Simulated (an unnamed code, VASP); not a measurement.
# Cross-check of BeTe between VASP and the unnamed code, part 2 of 2

Aim: how closely do two programs agree when they are given the same cell, functional and k mesh?

VASP 6.6.1 and the unnamed code.

So far. Step 4 (Differences): The walks stopped with 0.00 GPa left in the unnamed code and 0.00 GPa in VASP; each walk ends within a tolerance, so the volume difference is uncertain by about these residues over the bulk modulus, most in soft cells.

## Step 5: unnamed code: relaxation of cell and atoms, r2SCAN with rVV10

Level of this step: the unnamed code beside VASP: Kohn-Sham DFT, plane waves, r2SCAN with rVV10 (unnamed code).

The relaxed volume is the usual yardstick between codes: its relative difference is about their pressure difference at one cell divided by the bulk modulus. The cell compared in this pair holds 45.04 Å³, against 42.51 Å³ for the pair before.

The cell comes out of the VASP series on this material, whose earlier steps may have relaxed, scaled or displaced it; both programs get it as it stands.

Contents of input.yaml:

```yaml
crystal:
  lattice:
    - [0.0, 2.8238832703, 2.8238832703]
    - [2.8238832703, 0.0, 2.8238832703]
    - [2.8238832703, 2.8238832703, 0.0]
  atoms:
    - { symbol: Te, position: [0.75, 0.75, 0.75] }
    - { symbol: Be, position: [0.0, 0.0, 0.0] }
hamiltonian:
  xc: r2scan
  pseudopotentials: { kind: paw }
  dispersion: rvv10
kpoints:
  mp_grid: { grid: [6, 6, 6] }
scf:
  occupations: { method: gaussian, width: 0.03 }
relax:
  f_tol: 0.01
  max_steps: 60
  cell: { stress_tol: 0.05 }
output:
  forces: true
  stress: true
  write_density: true
  write_potential: true
  elf: true
  volumetric_format: npy
```

Launch:

```console
> dft run input.yaml --threads 4 --pin off --max-ram 9216MiB --backend cpu --events-out ev --progress --plain --runs-dir out
```

Numbers of over 12 decimals in the logs are rounded to 6 here.

The log of the run:

```text
[...]
Crystal: 2 atoms, lattice volume = 45.037 Å³
Basis set: ecut = 500 eV, 1139 PW (Γ), exchange–correlation on 144×144×144 points (64 copies of the dense FFT grid, shifted against one another)
Bands: 13, of which v1, the nominal top of the filled ones, is band 9 counted from 1 (8 counted from 0)
Symmetry: 24 space group operations
[...]
k-point 15: bands = [... 5 lower, -3.5799, 2.2094, 3.6967, 4.0210, 11.2949, 11.8620, 15.1748, 15.4331]
--- Relaxed structure (3 steps of the walk, 3 accepted, 1 SCFs on fresh bases) ---
[...]
cell:  # Å, volume = 44.8073 Å³
    - [0, 2.819073, 2.819073]
    - [2.819073, 0, 2.819073]
    - [2.819073, 2.819073, 0]
  atoms:
    - { symbol: Te, position: [0.75, 0.75, 0.75] }
    - { symbol: Be, position: [0, 0, 0] }
[key lines of the parts left out:]
SCF converged after 4 iterations
Free energy (F): -7086.975033 eV
Fermi energy:    8.344085 eV
P = ⅓ Tr σ = -0.0018 GPa (-0.018 kbar)
```

Run time: 4.9 s. Hardware: 4 threads of Arm Neoverse V2, shared host; peak memory 0.53 GiB; 18 s of CPU time.

## Step 6: VASP: relaxation of cell and atoms, r2SCAN with rVV10

The same cell, functional, mesh and smearing now go to VASP, with its own data sets and cutoff.

Contents of INCAR:

```
SYSTEM = BeTe
PREC = Accurate
ENCUT = 450
EDIFF = 1E-06
NELM = 100
ISMEAR = 0
SIGMA = 0.03
LREAL = .FALSE.
ALGO = Normal
METAGGA = R2SCAN
LUSE_VDW = .TRUE.
IVDW_NL = 2
BPARAM = 11.95
CPARAM = 0.0093
LASPH = .TRUE.
NBANDS = 10
LORBIT = 11
LWAVE = .FALSE.
LCHARG = .FALSE.
KPAR = 2
IBRION = 2
NSW = 50
ISIF = 3
EDIFFG = -0.01
```

Contents of POSCAR:

```
BeTe
1.0
    0.0000000000      2.8238832703      2.8238832703
    2.8238832703      0.0000000000      2.8238832703
    2.8238832703      2.8238832703      0.0000000000
Te Be
1 1
Direct
    0.7500000000      0.7500000000      0.7500000000
    0.0000000000      0.0000000000      0.0000000000
```

Contents of KPOINTS:

```
Automatic mesh
0
Gamma
6 6 6
0 0 0
```

PAW data sets: Te and Be (PBE family, release 64).

Launch:

```console
> mpirun -np 2 vasp_std
```

The log of the run:

```text
[banner, memory and clock lines left out]
running    2 mpi-ranks, on    1 nodes
[...]
|                                                                             |
|               ----> ADVICE to this user running VASP <----                  |
|                                                                             |
|     You have switched on vdW-DFT.                                           |
|     This routine was written and supplied by Jiri Klimes. We recommend      |
|     that you carefully read and cite the following publications:            |
|       J. Klimes, D.R. Bowler, A. Michelides                                 |
|          J. Phys.: Cond Matt. 22 022201 (2010)                              |
|       J. Klimes, D.R. Bowler, A. Michelides                                 |
|          Phys. Rev. B. 83, 195131 (2011)                                    |
|     and references therein.                                                 |
|                                                                             |

[...]
DAV:   8    -0.304983792580E+02    0.17108E-02   -0.79533E-03   362   0.461E-01    0.393E-01
Total rVV10 correction in eV:      0.1784833    11.4277893
Total rVV10 correction in eV:      0.1784833    11.4277893
DAV:   9    -0.304989054820E+02   -0.52622E-03   -0.84416E-04   364   0.215E-01    0.166E-01
Total rVV10 correction in eV:      0.1790067    11.4277893
Total rVV10 correction in eV:      0.1790067    11.4277893
DAV:  10    -0.304989671767E+02   -0.61695E-04   -0.13846E-04   410   0.739E-02    0.377E-02
Total rVV10 correction in eV:      0.1791758    11.4277893
Total rVV10 correction in eV:      0.1791758    11.4277893
DAV:  11    -0.304989708240E+02   -0.36474E-05   -0.12936E-05   382   0.301E-02    0.222E-02
Total rVV10 correction in eV:      0.1791519    11.4277893
Total rVV10 correction in eV:      0.1791519    11.4277893
DAV:  12    -0.304989716891E+02   -0.86512E-06   -0.60235E-07   338   0.561E-03
Total rVV10 correction in eV:      0.1791589    11.4277893
Total rVV10 correction in eV:      0.1791589    11.4277893
Total rVV10 correction in eV:      0.1791586    11.4277893
Total rVV10 correction in eV:      0.1791586    11.4277893
   1 F= -.30498972E+02 E0= -.30498972E+02  d E =-.304990E+02
[...]
reached required accuracy - stopping structural energy minimisation
```

Parts of OUTCAR (step 6):

```text
  Total        0.0048202      0.0048202      0.0048202     -0.0000000     -0.0000000      0.0000000
  in kB        0.1714762      0.1714762      0.1714762     -0.0000000     -0.0000000      0.0000000
  external PRESSURE =       0.1714762 kB  Pullay stress =       0.0000000 kB

 POSITION                                       TOTAL-FORCE (eV/Angst)
 -----------------------------------------------------------------------------------
      4.23582      4.23582      4.23582        -0.000000     -0.000000     -0.000000
      0.00000      0.00000      0.00000         0.000000      0.000000      0.000000
 -----------------------------------------------------------------------------------
    total drift:                               -0.000000     -0.000000     -0.000000

  FREE ENERGIE OF THE ION-ELECTRON SYSTEM (eV)
  ---------------------------------------------------
  free  energy   TOTEN  =       -30.4989716891 eV

  energy  without entropy=      -30.4989716891  energy(sigma->0) =      -30.49897169

[... 2 parts as in an earlier step ...]

[... 2 further parts left out ...]
[key lines of the parts left out:]
E-fermi :   5.0386
```

## Step 7: Differences

What differs besides the data sets and the points named for the pairs above, as far as they apply: VASP keeps PBE cores, the unnamed code makes them for the functional; the cutoff is 500 eV in the unnamed code and 450 eV in VASP. Total energies have different zeros and are not compared.

Both answers:

```tsv
quantity	unnamed code	VASP	difference
volume (Å³)	44.81	45.04	-0.51 %
edge a after relaxation, in the typed setting (Å)	3.987	3.994	-0.17 %
```

The walks stopped with 0.00 GPa left in the unnamed code and 0.02 GPa in VASP; each walk ends within a tolerance, so the volume difference is uncertain by about these residues over the bulk modulus, most in soft cells.

## Step 8: What came out

| Item | Value |
| --- | --- |
| difference in volume (relaxation of cell and atoms, LDA) | -0.41 % |
| difference in volume (relaxation of cell and atoms, r2SCAN with rVV10) | -0.51 % |

What this shows: The difference in volume is -0.51 % (relaxation of cell and atoms, r2SCAN with rVV10), within the 1.2 % picked in this series as the mark of a large difference, as far as the stopping tolerances let one tell. Differences of this kind measure data sets and numerical settings, not the functional's error against experiment.

[Lines on the potential files, build, host, timing and source positions are cut from VASP's logs without a mark.]

[Logs are printed without paths, hosts, clocks, repeated set-up lines and the standing remarks that a program may print on its own settings, such as how far it seeks lower states.]

[Hosts, paths, dates, database ids (printed as entryN), source tags and the programs' standing remarks are cut or masked in the printed files.]
